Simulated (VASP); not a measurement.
# InSn2Te3 (P-3m1) in VASP: notebook

The runs below take InSn2Te3 through single point, with r2SCAN.

All numbers are computed with VASP 6.6.1; they aren't measurements. Logs are shortened: lines on timing, memory, paths and dates and some standing lists are left out, and cuts for length are marked.

### Step 1. The cell of the first run

It takes space group P-3m1 (No. 164, trigonal). Conventional cell: a = 4.430 Å, b = 4.430 Å, c = 10.928 Å, α = 90.00°, β = 90.00°, γ = 120.00°. In (site symmetry -3m) has 6 Te at 3.13 Å within 4.1 Å. Sn (site symmetry 3m) has 6 Te at 3.13 to 3.15 Å within 4.1 Å. Te (site symmetry 3m) has 3 Sn at 3.13 Å and 3 In at 3.13 Å within 4.1 Å. Te (site symmetry -3m) has 6 Sn at 3.15 Å within 4.1 Å.

### Step 2. Single point, r2SCAN

POSCAR

```
InSn2Te3
1.0
    4.4297731921      0.0000000000      0.0000000000
   -2.2148860994      3.8362962928      0.0000000000
    0.0000000000      0.0000000000     10.9276463121
In Sn Te
1 2 3
Direct
    0.0000000000      0.0000000000      0.0000000000
    0.3333333333      0.6666666667      0.6686670000
    0.6666666667      0.3333333333      0.3313330000
    0.3333333333      0.6666666667      0.1657570000
    0.6666666667      0.3333333333      0.8342430000
    0.0000000000      0.0000000000      0.5000000000
```

INCAR.step1

```
SYSTEM = InSn2Te3
PREC = Accurate ; ENCUT = 520
ISMEAR = -1 ; SIGMA = 0.1
LREAL = .False. ; LASPH = .True.
NELM = 100 ; NBANDS = 38
GGA = PE ; ALGO = Normal
EDIFF = 1E-4 ; LWAVE = .True.
LCHARG = .False.
```

INCAR.step2

```
SYSTEM = InSn2Te3
PREC = Accurate ; ENCUT = 520
EDIFF = 1E-6 ; ISMEAR = -1
SIGMA = 0.1 ; LREAL = .False.
LASPH = .True. ; NELM = 100
ALGO = Normal ; ISIF = 2
LWAVE = .False. ; LCHARG = .False.
METAGGA = R2SCAN ; LMIXTAU = .True.
NBANDS = 38 ; ISTART = 1
```

KPOINTS

```
regular mesh
0
Gamma
  6 6 2
  0 0 0
```

Potentials or basis: VASP PAW PBE potentials, release 64 (In_d, Sn_d, Te).

Launch:

```bash
> cat potpaw_PBE.64/In_d/POTCAR potpaw_PBE.64/Sn_d/POTCAR potpaw_PBE.64/Te/POTCAR > POTCAR
> cp INCAR.step1 INCAR
> mpirun -np 1 vasp_std > vasp.out
> cp INCAR.step2 INCAR
> mpirun -np 1 vasp_std > vasp.out
```

OUTCAR:

```text
SYSTEM = InSn2Te3
   PREC = Accurate
   ENCUT = 520
   EDIFF = 1E-6
   ISMEAR = -1
   LREAL = .False.
   LASPH = .True.
   NELM = 100
   ISIF = 2
   METAGGA = R2SCAN
   ISTART = 1

 ion  position               nearest neighbor table
   1  0.000  0.000  0.000-   4 3.13   5 3.13   4 3.13   5 3.13   5 3.13   4 3.13
   2  0.333  0.667  0.669-   5 3.13   5 3.13   5 3.13   6 3.15   6 3.15   6 3.15
   3  0.667  0.333  0.331-   4 3.13   4 3.13   4 3.13   6 3.15   6 3.15   6 3.15
   4  0.333  0.667  0.166-   3 3.13   3 3.13   3 3.13   1 3.13   1 3.13   1 3.13
   5  0.667  0.333  0.834-   2 3.13   2 3.13   2 3.13   1 3.13   1 3.13   1 3.13
   6  0.000  0.000  0.500-   2 3.15   3 3.15   2 3.15   3 3.15   3 3.15   2 3.15

  LATTYP: Found a hexagonal cell.
 ALAT       =     4.4297731921
 C/A-ratio  =     2.4668636154

  Lattice vectors:

 A1 = (   4.4297731921,   0.0000000000,   0.0000000000)
 A2 = (  -2.2148860994,   3.8362962928,   0.0000000000)
 A3 = (   0.0000000000,   0.0000000000,  10.9276463121)

Analysis of symmetry for initial positions (statically):
=====================================================================
 Subroutine PRICEL returns:
 Original cell was already a primitive cell.

 Routine SETGRP: Setting up the symmetry group for a
 hexagonal supercell.

 Subroutine GETGRP returns: Found 12 space group operations
 (whereof 12 operations were pure point group operations)
 out of a pool of 24 trial point group operations.

The static configuration has the point symmetry D_3d.

Analysis of symmetry for dynamics (positions and initial velocities):
=====================================================================
 Subroutine PRICEL returns:
 Original cell was already a primitive cell.

 Routine SETGRP: Setting up the symmetry group for a
 hexagonal supercell.

 Subroutine GETGRP returns: Found 12 space group operations
 (whereof 12 operations were pure point group operations)
 out of a pool of 24 trial point group operations.

The dynamic configuration has the point symmetry D_3d.

 Subroutine INISYM returns: Found 12 space group operations
 (whereof 12 operations are pure point group operations),
 and found     1 'primitive' translations

----------------------------------------------------------------------------------------

                                     Primitive cell

  volume of cell :     185.7036

  direct lattice vectors                    reciprocal lattice vectors
     4.429773192  0.000000000  0.000000000     0.225745192  0.130334012  0.000000000
    -2.214886099  3.836296293  0.000000000     0.000000000  0.260668083  0.000000000
     0.000000000  0.000000000 10.927646312     0.000000000  0.000000000  0.091511014

  length of vectors
     4.429773192  4.429773096 10.927646312     0.260668077  0.260668083  0.091511014

  position of ions in fractional coordinates (direct lattice)
     0.000000000  0.000000000  0.000000000
     0.333333333  0.666666667  0.668667000
     0.666666667  0.333333333  0.331333000
     0.333333333  0.666666667  0.165757000
     0.666666667  0.333333333  0.834243000
     0.000000000  0.000000000  0.500000000

  ion indices of the primitive-cell ions
   primitive index   ion index
                 1           1
                 2           2
                 3           3
                 4           4
                 5           5
                 6           6

----------------------------------------------------------------------------------------

 KPOINTS: regular mesh

Automatic generation of k-mesh.
 Grid dimensions read from file:
 generate k-points for:    6    6    2

 Generating k-lattice:

  Cartesian coordinates                     Fractional coordinates (reciprocal lattice)
     0.037624199  0.021722335  0.000000000     0.166666667  0.000000000  0.000000000
     0.000000000  0.043444680  0.000000000     0.000000000  0.166666667  0.000000000
     0.000000000  0.000000000  0.045755507     0.000000000  0.000000000  0.500000000

  Length of vectors
     0.043444680  0.043444680  0.045755507

  Shift w.r.t. Gamma in fractional coordinates (k-lattice)
     0.000000000  0.000000000  0.000000000

 Subroutine IBZKPT returns following result:
 ===========================================

 Found     14 irreducible k-points:

 Following reciprocal coordinates:
            Coordinates               Weight
  0.000000  0.000000  0.000000      1.000000
  0.166667 -0.000000  0.000000      6.000000
  0.333333 -0.000000  0.000000      6.000000
  0.500000  0.000000  0.000000      3.000000
  0.166667  0.166667  0.000000      6.000000
  0.333333  0.166667  0.000000     12.000000
  0.333333  0.333333  0.000000      2.000000
  0.000000  0.000000  0.500000      1.000000
  0.166667 -0.000000  0.500000      6.000000
  0.333333 -0.000000  0.500000      6.000000
  0.500000  0.000000  0.500000      3.000000
  0.166667  0.166667  0.500000      6.000000
  0.333333  0.166667  0.500000     12.000000
  0.333333  0.333333  0.500000      2.000000
   k-points           NKPTS =     14   k-points in BZ     NKDIM =     14   number of bands    NBANDS=     38
   number of dos      NEDOS =    301   number of ions     NIONS =      6
   total plane-waves  NPLWV = 108864
   dimension x,y,z NGX =    36 NGY =   36 NGZ =   84
   dimension x,y,z NGXF=    72 NGYF=   72 NGZF=  168
   ions per type =               1   2   3
   NGX,Y,Z   is equivalent  to a cutoff of  13.51, 13.51, 12.78 a.u.
   NGXF,Y,Z  is equivalent  to a cutoff of  27.02, 27.02, 25.56 a.u.
 SYSTEM =  InSn2Te3
   PREC   = accura    normal or accurate (medium, high low for compatibility)
   ISTART =      1    job   : 0-new  1-cont  2-samecut
   ICHARG =      0    charge: 1-file 2-atom 10-const
   ISPIN  =      1    spin polarized calculation?
   LNONCOLLINEAR =      F non collinear calculations
   LSORBIT =      F    spin-orbit coupling
   LASPH  =      T    aspherical Exc in radial PAW
   ENCUT  =  520.0 eV  38.22 Ry    6.18 a.u.   8.24  8.24 20.32*2*pi/ulx,y,z
   NELM   =    100;   NELMIN=  2; NELMDL=  0     # of ELM steps
   EDIFF  = 0.1E-05   stopping-criterion for ELM
   LREAL  =      F    real-space projection
   EDIFFG = 0.1E-04   stopping-criterion for IOM
   NSW    =      0    number of steps for IOM
   IBRION =     -1    ionic relax: 0-MD 1-quasi-New 2-CG
   NFREE  =      0    steps in history (QN), initial steepest desc. (CG)
   ISIF   =      2    stress and relaxation
   ISYM   =      2    0-nonsym 1-usesym 2-fastsym
   POTIM  = 0.5000    time-step for ionic-motion
   TEBEG  =    0.0;   TEEND  =   0.0 temperature during run
   PSTRESS=    0.0 pullay stress
   NELECT =      59.0000    total number of electrons
   NUPDOWN=      -1.0000    fix difference up-down
   EMIN   =  10.00;   EMAX   =-10.00  energy-range for DOS
   EFERMI =   0.00;   METHOD = LEGACY
   ISMEAR =    -1;   SIGMA  =   0.10  broadening in eV -4-tet -1-fermi 0-gaus
   EFERMI_NEDOS =   21; number of points for ismear=-14 and -15
   IALGO  =     38    algorithm
   IMIX   =      4    mixing-type and parameters
     AMIX     =   0.40;   BMIX     =  1.00
     AMIX_MAG =   1.60;   BMIX_MAG =  1.00
  volume/ion in A,a.u.               =      30.95       208.86
  Fermi-wavevector in a.u.,A,eV,Ry     =   1.117083  2.110981 16.978360  1.247874
  Thomas-Fermi vector in A             =   2.253703
   LORBIT       =      0    0 simple, 1 ext, 2 COOP (PROOUT), +10 PAW based schemes
   METAGGA = R2SCAN    functional components
   LHFCALC =     F    Hartree Fock is set to
   AEXX    =    0.0000 exact exchange contribution
   IVDW    =     0    specifies the selected vdW correction
   LEPSILON=     F    determine dielectric tensor
   LRPA    =     F    only Hartree local field effects (RPA)
 non-spin polarized calculation
  energy-cutoff  :      520.00
  volume of cell :      185.70
 maximum number of plane-waves:      5068
 NGX is ok and might be reduce to    36
   NGX = 17   NGY = 17   NGZ = 41

 number of electron      59.0000010 magnetization

 Free energy of the ion-electron system (eV)
  ---------------------------------------------------
  ext. energy  EPLUGINS =         0.00000000
  ---------------------------------------------------
  free energy    TOTEN  =      -150.15975969 eV

  energy without entropy =     -150.10526849  energy(sigma->0) =     -150.13251409

 E-fermi :   6.5456     XC(G=0): -10.0614

 val. band max:        6.4889522722   @ k =   0.3333   0.1667   0.0000
 cond. band min:       6.5830361280   @ k =   0.0000   0.0000   0.0000
 fundamental gap:      0.0940838558
 Fermi energy:         6.5455595590

 k-point     1 :       0.0000    0.0000    0.0000
  band No.  band energies     occupation
      1     -15.8066      2.00000
      2     -15.8066      2.00000
      3     -15.8035      2.00000
      4     -15.8035      2.00000
      5     -15.7888      2.00000
      6     -15.7888      2.00000
[... 30 lines left out ...]
     37      11.0858      0.00000
     38      11.1957      0.00000

 k-point     2 :       0.1667   -0.0000    0.0000
  band No.  band energies     occupation
      1     -15.8096      2.00000
      2     -15.8055      2.00000
      3     -15.8053      2.00000
      4     -15.8023      2.00000
      5     -15.7897      2.00000
      6     -15.7878      2.00000
[... 30 lines left out ...]
     37      10.5920      0.00000
     38      10.7435      0.00000

 k-point     3 :       0.3333   -0.0000    0.0000
  band No.  band energies     occupation
      1     -15.8158      2.00000
      2     -15.8097      2.00000
      3     -15.8040      2.00000
      4     -15.8000      2.00000
      5     -15.7913      2.00000
      6     -15.7883      2.00000
[... 30 lines left out ...]
     37      11.4788      0.00000
[... 371 lines left out ...]
 k-point    13 :       0.3333    0.1667    0.5000
  band No.  band energies     occupation
      1     -15.8161      2.00000
      2     -15.8103      2.00000
      3     -15.8054      2.00000
      4     -15.8012      2.00000
      5     -15.7902      2.00000
      6     -15.7878      2.00000
[... 30 lines left out ...]
     37      11.1723      0.00000
     38      11.5540      0.00000

 k-point    14 :       0.3333    0.3333    0.5000
  band No.  band energies     occupation
      1     -15.8134      2.00000
      2     -15.8088      2.00000
      3     -15.8088      2.00000
      4     -15.8035      2.00000
      5     -15.7867      2.00000
      6     -15.7865      2.00000
[... 30 lines left out ...]
     37      11.8172      0.00000
     38      12.0182      0.00000

------------------------ aborting loop because EDIFF is reached ----------------------------------------

  FORCE on cell =-STRESS in cart. coord.  units (eV):
  Direction    XX          YY          ZZ          XY          YZ          ZX
  --------------------------------------------------------------------------------------
  -------------------------------------------------------------------------------------
  Total        0.7669915      0.7669916      1.0427301      0.0000001      0.0000000     -0.0000000
  in kB        6.6173007      6.6173013      8.9962647      0.0000009      0.0000000     -0.0000000
  external PRESSURE =       7.4102889 kB  Pullay stress =       0.0000000 kB

 VOLUME and BASIS-vectors are now :
 -----------------------------------------------------------------------------
  energy-cutoff  :      520.00
  volume of cell :      185.70
      direct lattice vectors                 reciprocal lattice vectors
     4.429773192  0.000000000  0.000000000     0.225745192  0.130334012  0.000000000
    -2.214886099  3.836296293  0.000000000     0.000000000  0.260668083  0.000000000
     0.000000000  0.000000000 10.927646312     0.000000000  0.000000000  0.091511014

 POSITION                                       TOTAL-FORCE (eV/Angst)
 -----------------------------------------------------------------------------------
      0.00000      0.00000      0.00000         0.000000      0.000000      0.000000
      0.00000      2.55753      7.30696         0.000000     -0.000000      0.018050
      2.21489      1.27877      3.62069        -0.000000      0.000000     -0.018050
      0.00000      2.55753      1.81133        -0.000000      0.000000     -0.001919
      2.21489      1.27877      9.11631         0.000000     -0.000000      0.001919
      0.00000      0.00000      5.46382         0.000000      0.000000      0.000000
 -----------------------------------------------------------------------------------
    total drift:                               -0.000000     -0.000000      0.000000

  FREE ENERGIE OF THE ION-ELECTRON SYSTEM (eV)
  ---------------------------------------------------
  free  energy   TOTEN  =      -150.1597596869 eV

  energy  without entropy=     -150.1052684932  energy(sigma->0) =     -150.13251409
```

It took 5.2 min on 1 thread of Intel Xeon Platinum 8559C (Emerald Rapids), shared host; peak memory 0.41 GiB.

What came out:

```
Free energy            : -150.1598 eV
Pressure               : 0.7 GPa
Largest force          : 0.018 eV/Å
Band gap on the k mesh : zero (an odd number of electrons rules out a gap without spin polarisation)
```

Forces on the atoms (eV/Å):
```
In   0.000  0.000  0.000
Sn   0.000  0.000  0.018
Sn   0.000  0.000 -0.018
Te   0.000  0.000 -0.002
Te   0.000  0.000  0.002
Te   0.000  0.000  0.000
```

Levels at points of the mesh, in eV from the Fermi level:
| k point | band 27 | band 28 | band 29 | band 30 | band 31 | band 32 |
| --- | --- | --- | --- | --- | --- | --- |
| (0.00, 0.00, 0.00) | -1.68 | -1.68 | 0.04 | 0.45 | 1.41 | 1.41 |
| (0.50, 0.00, 0.00) | -2.43 | -2.27 | -1.13 | -0.81 | 2.09 | 2.25 |
| (0.00, 0.00, 0.50) | -1.59 | -0.90 | -0.76 | 0.87 | 1.10 | 1.10 |
| (0.50, 0.00, 0.50) | -2.61 | -1.64 | -1.61 | 0.84 | 1.14 | 1.15 |

Caveat: the PAW data sets were made with another functional, which shifts forces and pressure a little; spin-orbit coupling is left out, which moves the levels of the heavy elements.

(Continued in part 2 of 2.)
